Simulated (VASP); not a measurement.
# KSr3 (P1) in VASP: a series of runs

Runs on KSr3. Level: r2SCAN. Tasks: single point.

Everything below comes from runs of VASP 6.6.1. Logs are shortened: lines on timing, memory, paths and dates and some standing lists are left out, and cuts for length are marked.

**1. The cell of the first run**

The typed cell holds 4 atoms: a = 6.152 Å, b = 6.152 Å, c = 6.152 Å, α = 90.00°, β = 90.00°, γ = 90.00°.

**2. Single point, r2SCAN**

The input, POSCAR:

```
KSr3
1.0
    6.1522970000      0.0000000000      0.0000000000
    0.0000000000      6.1522970000      0.0000000000
    0.0000000000      0.0000000000      6.1522970000
K Sr
1 3
Direct
   -0.0161505747     -0.0172846143     -0.0103713445
    0.5172551600     -0.0025584615      0.5177775631
   -0.0337248676      0.5113881532      0.5272197300
    0.4935416949      0.5377712088     -0.0162492258
```

The input, INCAR.step1:

```
SYSTEM = KSr3
  PREC = Accurate
  ENCUT = 520
  ISMEAR = -1
  SIGMA = 0.05
  LREAL = .FALSE.
  LASPH = .TRUE.
  NELM = 60
  NBANDS = 28
  GGA = PE
  ALGO = Normal
  EDIFF = 1E-4
  LWAVE = .TRUE.
  LCHARG = .FALSE.
```

The input, INCAR.step2:

```
SYSTEM = KSr3
  PREC = Accurate
  ENCUT = 520
  EDIFF = 1E-6
  ISMEAR = -1
  SIGMA = 0.05
  LREAL = .FALSE.
  LASPH = .TRUE.
  NELM = 60
  ALGO = Normal
  ISIF = 2
  LWAVE = .FALSE.
  LCHARG = .TRUE.
  METAGGA = R2SCAN
  LMIXTAU = .TRUE.
  LELF = .TRUE.
  LVHAR = .TRUE.
  NBANDS = 28
  ISTART = 1
```

The input, KPOINTS:

```
Automatic mesh
0
G
  2 2 2
  0 0 0
```

Potentials or basis: VASP PAW PBE potentials, release 64 (K_sv, Sr_sv).

Launch:

```sh
> cat potpaw_PBE.64/K_sv/POTCAR potpaw_PBE.64/Sr_sv/POTCAR > POTCAR
> cp INCAR.step1 INCAR
> mpirun -np 1 vasp_std > vasp.out
> cp INCAR.step2 INCAR
> mpirun -np 1 vasp_std > vasp.out
```

OUTCAR:

```text
SYSTEM = KSr3
   PREC = Accurate
   ENCUT = 520
   EDIFF = 1E-6
   ISMEAR = -1
   LREAL = .FALSE.
   LASPH = .TRUE.
   NELM = 60
   ISIF = 2
   METAGGA = R2SCAN
   ISTART = 1

 ion  position               nearest neighbor table
   1  0.984  0.983  0.990-   3 4.06   4 4.07   2 4.08   4 4.16   3 4.32   2 4.34   2 4.38   3 4.40

   2  0.517  0.997  0.518-   4 4.03   3 4.07   1 4.08   3 4.20   1 4.34   4 4.34   1 4.38   4 4.39
                             3 4.52   3 4.64   4 4.68
   3  0.966  0.511  0.527-   4 4.05   1 4.06   2 4.07   2 4.20   4 4.29   1 4.32   1 4.40   4 4.43
                             2 4.52   2 4.64   4 4.66
   4  0.494  0.538  0.984-   2 4.03   3 4.05   1 4.07   1 4.16   3 4.29   2 4.34   2 4.39   3 4.43
                             3 4.66   2 4.68

  LATTYP: Found a simple cubic cell.
 ALAT       =     6.1522970000

  Lattice vectors:

 A1 = (   6.1522970000,   0.0000000000,   0.0000000000)
 A2 = (   0.0000000000,   6.1522970000,   0.0000000000)
 A3 = (   0.0000000000,   0.0000000000,   6.1522970000)

Analysis of symmetry for initial positions (statically):
=====================================================================
 Subroutine PRICEL returns:
 Original cell was already a primitive cell.

 Routine SETGRP: Setting up the symmetry group for a
 simple cubic supercell.

 Subroutine GETGRP returns: Found  1 space group operations
 (whereof  1 operations were pure point group operations)
 out of a pool of 48 trial point group operations.

The static configuration has the point symmetry C_1 .

Analysis of symmetry for dynamics (positions and initial velocities):
=====================================================================
 Subroutine PRICEL returns:
 Original cell was already a primitive cell.

 Routine SETGRP: Setting up the symmetry group for a
 simple cubic supercell.

 Subroutine GETGRP returns: Found  1 space group operations
 (whereof  1 operations were pure point group operations)
 out of a pool of 48 trial point group operations.

The dynamic configuration has the point symmetry C_1 .

 Subroutine INISYM returns: Found  1 space group operations
 (whereof  1 operations are pure point group operations),
 and found     1 'primitive' translations
[... 75 lines left out ...]
   ICHARG =      0    charge: 1-file 2-atom 10-const
   ISPIN  =      1    spin polarized calculation?
   LNONCOLLINEAR =      F non collinear calculations
   LSORBIT =      F    spin-orbit coupling
   LASPH  =      T    aspherical Exc in radial PAW
   ENCUT  =  520.0 eV  38.22 Ry    6.18 a.u.  11.44 11.44 11.44*2*pi/ulx,y,z
   NELM   =     60;   NELMIN=  2; NELMDL=  0     # of ELM steps
   EDIFF  = 0.1E-05   stopping-criterion for ELM
   LREAL  =      F    real-space projection
   EDIFFG = 0.1E-04   stopping-criterion for IOM
   NSW    =      0    number of steps for IOM
   IBRION =     -1    ionic relax: 0-MD 1-quasi-New 2-CG
   NFREE  =      0    steps in history (QN), initial steepest desc. (CG)
   ISIF   =      2    stress and relaxation
   ISYM   =      2    0-nonsym 1-usesym 2-fastsym
   POTIM  = 0.5000    time-step for ionic-motion
   TEBEG  =    0.0;   TEEND  =   0.0 temperature during run
   PSTRESS=    0.0 pullay stress
   NELECT =      39.0000    total number of electrons
   NUPDOWN=      -1.0000    fix difference up-down
   EMIN   =  10.00;   EMAX   =-10.00  energy-range for DOS
   EFERMI =   0.00;   METHOD = LEGACY
   ISMEAR =    -1;   SIGMA  =   0.05  broadening in eV -4-tet -1-fermi 0-gaus
   EFERMI_NEDOS =   21; number of points for ismear=-14 and -15
   IALGO  =     38    algorithm
   IMIX   =      4    mixing-type and parameters
     AMIX     =   0.40;   BMIX     =  1.00
     AMIX_MAG =   1.60;   BMIX_MAG =  1.00
  volume/ion in A,a.u.               =      58.22       392.87
  Fermi-wavevector in a.u.,A,eV,Ry     =   0.902386  1.705263 11.079234  0.814301
  Thomas-Fermi vector in A             =   2.025583
   LORBIT       =      0    0 simple, 1 ext, 2 COOP (PROOUT), +10 PAW based schemes
   METAGGA = R2SCAN    functional components
   LHFCALC =     F    Hartree Fock is set to
   AEXX    =    0.0000 exact exchange contribution
   IVDW    =     0    specifies the selected vdW correction
   LEPSILON=     F    determine dielectric tensor
   LRPA    =     F    only Hartree local field effects (RPA)
 non-spin polarized calculation
  energy-cutoff  :      520.00
  volume of cell :      232.87
 maximum number of plane-waves:      6302
 NGX is ok and might be reduce to    48
   NGX = 23   NGY = 23   NGZ = 23

 number of electron      39.0000000 magnetization

 Free energy of the ion-electron system (eV)
  ---------------------------------------------------
  ext. energy  EPLUGINS =         0.00000000
  ---------------------------------------------------
  free energy    TOTEN  =       -51.05054504 eV

  energy without entropy =      -51.01497543  energy(sigma->0) =      -51.03276024

 E-fermi :   1.2388     XC(G=0):  -7.3628

 val. band max:        1.0459147360   @ k =   0.5000   0.5000   0.5000
 cond. band min:       1.3028235476   @ k =   0.5000   0.5000   0.5000
 fundamental gap:      0.2569088116
 Fermi energy:         1.2388275079

 k-point     1 :       0.0000    0.0000    0.0000
  band No.  band energies     occupation
      1     -37.1908      2.00000
      2     -37.1772      2.00000
      3     -37.1735      2.00000
      4     -31.6363      2.00000
      5     -18.6106      2.00000
      6     -18.5896      2.00000
[... 237 lines left out ...]
     27       3.5203      0.00000
     28       3.7872      0.00000

------------------------ aborting loop because EDIFF is reached ----------------------------------------

  FORCE on cell =-STRESS in cart. coord.  units (eV):
  Direction    XX          YY          ZZ          XY          YZ          ZX
  --------------------------------------------------------------------------------------
  -------------------------------------------------------------------------------------
  Total        0.5533566      0.5500487      0.4715849     -0.0259078     -0.0644338     -0.0747463
  in kB        3.8071836      3.7844246      3.2445806     -0.1782502     -0.4433150     -0.5142668
  external PRESSURE =       3.6120630 kB  Pullay stress =       0.0000000 kB

 VOLUME and BASIS-vectors are now :
 -----------------------------------------------------------------------------
  energy-cutoff  :      520.00
  volume of cell :      232.87
      direct lattice vectors                 reciprocal lattice vectors
     6.152297000  0.000000000  0.000000000     0.162540918  0.000000000  0.000000000
     0.000000000  6.152297000  0.000000000     0.000000000  0.162540918  0.000000000
     0.000000000  0.000000000  6.152297000     0.000000000  0.000000000  0.162540918

 POSITION                                       TOTAL-FORCE (eV/Angst)
 -----------------------------------------------------------------------------------
      6.05293      6.04596      6.08849         0.189467      0.340268      0.277395
      3.18231      6.13656      3.18552        -0.446181      0.340051     -0.323152
      5.94481      3.14621      3.24361         0.461167     -0.202015     -0.419601
      3.03642      3.30853      6.05233        -0.204453     -0.478304      0.465358
 -----------------------------------------------------------------------------------
    total drift:                                0.000017      0.000097      0.000176

  FREE ENERGIE OF THE ION-ELECTRON SYSTEM (eV)
  ---------------------------------------------------
  free  energy   TOTEN  =       -51.0505450420 eV

  energy  without entropy=      -51.0149754306  energy(sigma->0) =      -51.03276024
```

OUTCAR.step1:

```text
SYSTEM = KSr3
   PREC = Accurate
   ENCUT = 520
   ISMEAR = -1
   LREAL = .FALSE.
   LASPH = .TRUE.
   NELM = 60
[... 460 lines left out ...]
      3.18231      6.13656      3.18552        -0.399682      0.293779     -0.282407
      5.94481      3.14621      3.24361         0.404885     -0.172314     -0.373418
      3.03642      3.30853      6.05233        -0.172630     -0.432016      0.406710
 -----------------------------------------------------------------------------------
    total drift:                               -0.000861      0.000714     -0.000131

  FREE ENERGIE OF THE ION-ELECTRON SYSTEM (eV)
  ---------------------------------------------------
  free  energy   TOTEN  =        -5.7636602629 eV

  energy  without entropy=       -5.7260644288  energy(sigma->0) =       -5.74486235
```

It took 1.8 min on 1 thread of Intel Xeon Platinum 8488C (Sapphire Rapids), shared host; peak memory 0.36 GiB.

What came out:

```
Free energy            : -51.0505 eV
Pressure               : 0.4 GPa
Largest force          : 0.698 eV/Å
Band gap on the k mesh : zero (an odd number of electrons rules out a gap without spin polarisation)
```

Forces in eV/Å, atoms in the order of the input:
```
K    0.189  0.340  0.277
Sr  -0.446  0.340 -0.323
Sr   0.461 -0.202 -0.420
Sr  -0.204 -0.478  0.465
```

Caveat: the k points lie up to 0.51 Å⁻¹ apart, too coarse for converged energies and pressures of a metal; the PAW data sets were made with another functional, which shifts forces and pressure a little.

**3. Single point, r2SCAN**

The input, POSCAR:

```
KSr3
1.0
    6.1522970000      0.0000000000      0.0000000000
    0.0000000000      6.1522970000      0.0000000000
    0.0000000000      0.0000000000      6.1522970000
K Sr
1 3
Direct
   -0.0130839529     -0.0117711669     -0.0058797528
    0.5100398083      0.0029316847      0.5125546683
   -0.0262775626      0.5081242404      0.5204356545
    0.4902423113      0.5300311638     -0.0087343978
```

The input, INCAR.step1:

```
PREC = Accurate ; ENCUT = 520
ISMEAR = -1 ; SIGMA = 0.05
LREAL = False ; LASPH = True
NELM = 100 ; NBANDS = 28
GGA = PE ; ALGO = Normal
EDIFF = 1E-4 ; LWAVE = True
LCHARG = False
```

The input, INCAR.step2:

```
PREC = Accurate ; ENCUT = 520
EDIFF = 1E-7 ; ISMEAR = -1
SIGMA = 0.05 ; LREAL = False
LASPH = True ; NELM = 100
ALGO = Normal ; ISIF = 2
LWAVE = False ; LCHARG = False
METAGGA = R2SCAN ; LMIXTAU = True
NBANDS = 28 ; ISTART = 1
```

The input, KPOINTS:

```
regular mesh
0
Gamma
  2 2 2
```

Potentials or basis: VASP PAW PBE potentials, release 64 (K_sv, Sr_sv).

Launch:

```sh
> cat potpaw_PBE.64/K_sv/POTCAR potpaw_PBE.64/Sr_sv/POTCAR > POTCAR
> cp INCAR.step1 INCAR
> mpirun -np 1 vasp_std > vasp.out
> cp INCAR.step2 INCAR
> mpirun -np 1 vasp_std > vasp.out
```

Wall time 2.1 min (1 thread of Intel Xeon Platinum 8488C (Sapphire Rapids), shared host); peak memory 0.36 GiB.

It converged, with:

```
Free energy            : -51.1794 eV
Pressure               : 0.2 GPa
Largest force          : 0.463 eV/Å
Band gap on the k mesh : zero (an odd number of electrons rules out a gap without spin polarisation)
```

Forces in eV/Å, atoms in the order of the input:
```
K    0.114  0.248  0.185
Sr  -0.315  0.197 -0.199
Sr   0.306 -0.104 -0.283
Sr  -0.104 -0.340  0.296
```

Levels at points of the mesh, in eV from the Fermi level:
| k point | band 16 | band 17 | band 18 | band 19 | band 20 | band 21 | band 22 | band 23 | band 24 | band 25 |
| --- | --- | --- | --- | --- | --- | --- | --- | --- | --- | --- |
| (0.00, 0.00, 0.00) | -15.59 | -3.61 | -0.47 | -0.30 | -0.30 | 0.63 | 0.69 | 0.70 | 1.04 | 1.05 |
| (0.50, 0.00, 0.00) | -15.59 | -2.54 | -2.16 | 0.09 | 0.47 | 0.70 | 0.73 | 0.86 | 0.92 | 1.19 |
| (0.00, 0.50, 0.00) | -15.59 | -2.54 | -2.16 | 0.09 | 0.47 | 0.69 | 0.73 | 0.85 | 0.91 | 1.21 |
| (0.00, 0.00, 0.50) | -15.59 | -2.55 | -2.15 | 0.09 | 0.47 | 0.69 | 0.72 | 0.86 | 0.92 | 1.20 |
| (0.50, 0.50, 0.00) | -15.59 | -1.50 | -1.39 | -1.33 | -0.89 | 0.74 | 1.02 | 1.15 | 1.21 | 1.40 |
| (0.00, 0.50, 0.50) | -15.59 | -1.50 | -1.39 | -1.34 | -0.89 | 0.74 | 1.03 | 1.16 | 1.22 | 1.40 |
| (0.50, 0.00, 0.50) | -15.59 | -1.52 | -1.39 | -1.31 | -0.89 | 0.75 | 1.01 | 1.17 | 1.22 | 1.37 |
| (0.50, 0.50, 0.50) | -15.59 | -0.99 | -0.96 | -0.96 | -0.47 | -0.21 | 0.06 | 0.07 | 0.08 | 2.21 |

Caveat: the k points lie up to 0.51 Å⁻¹ apart, too coarse for converged energies and pressures of a metal; the PAW data sets were made with another functional, which shifts forces and pressure a little.

The gap in the log of VASP goes by the Fermi energy; the results here count the filled bands.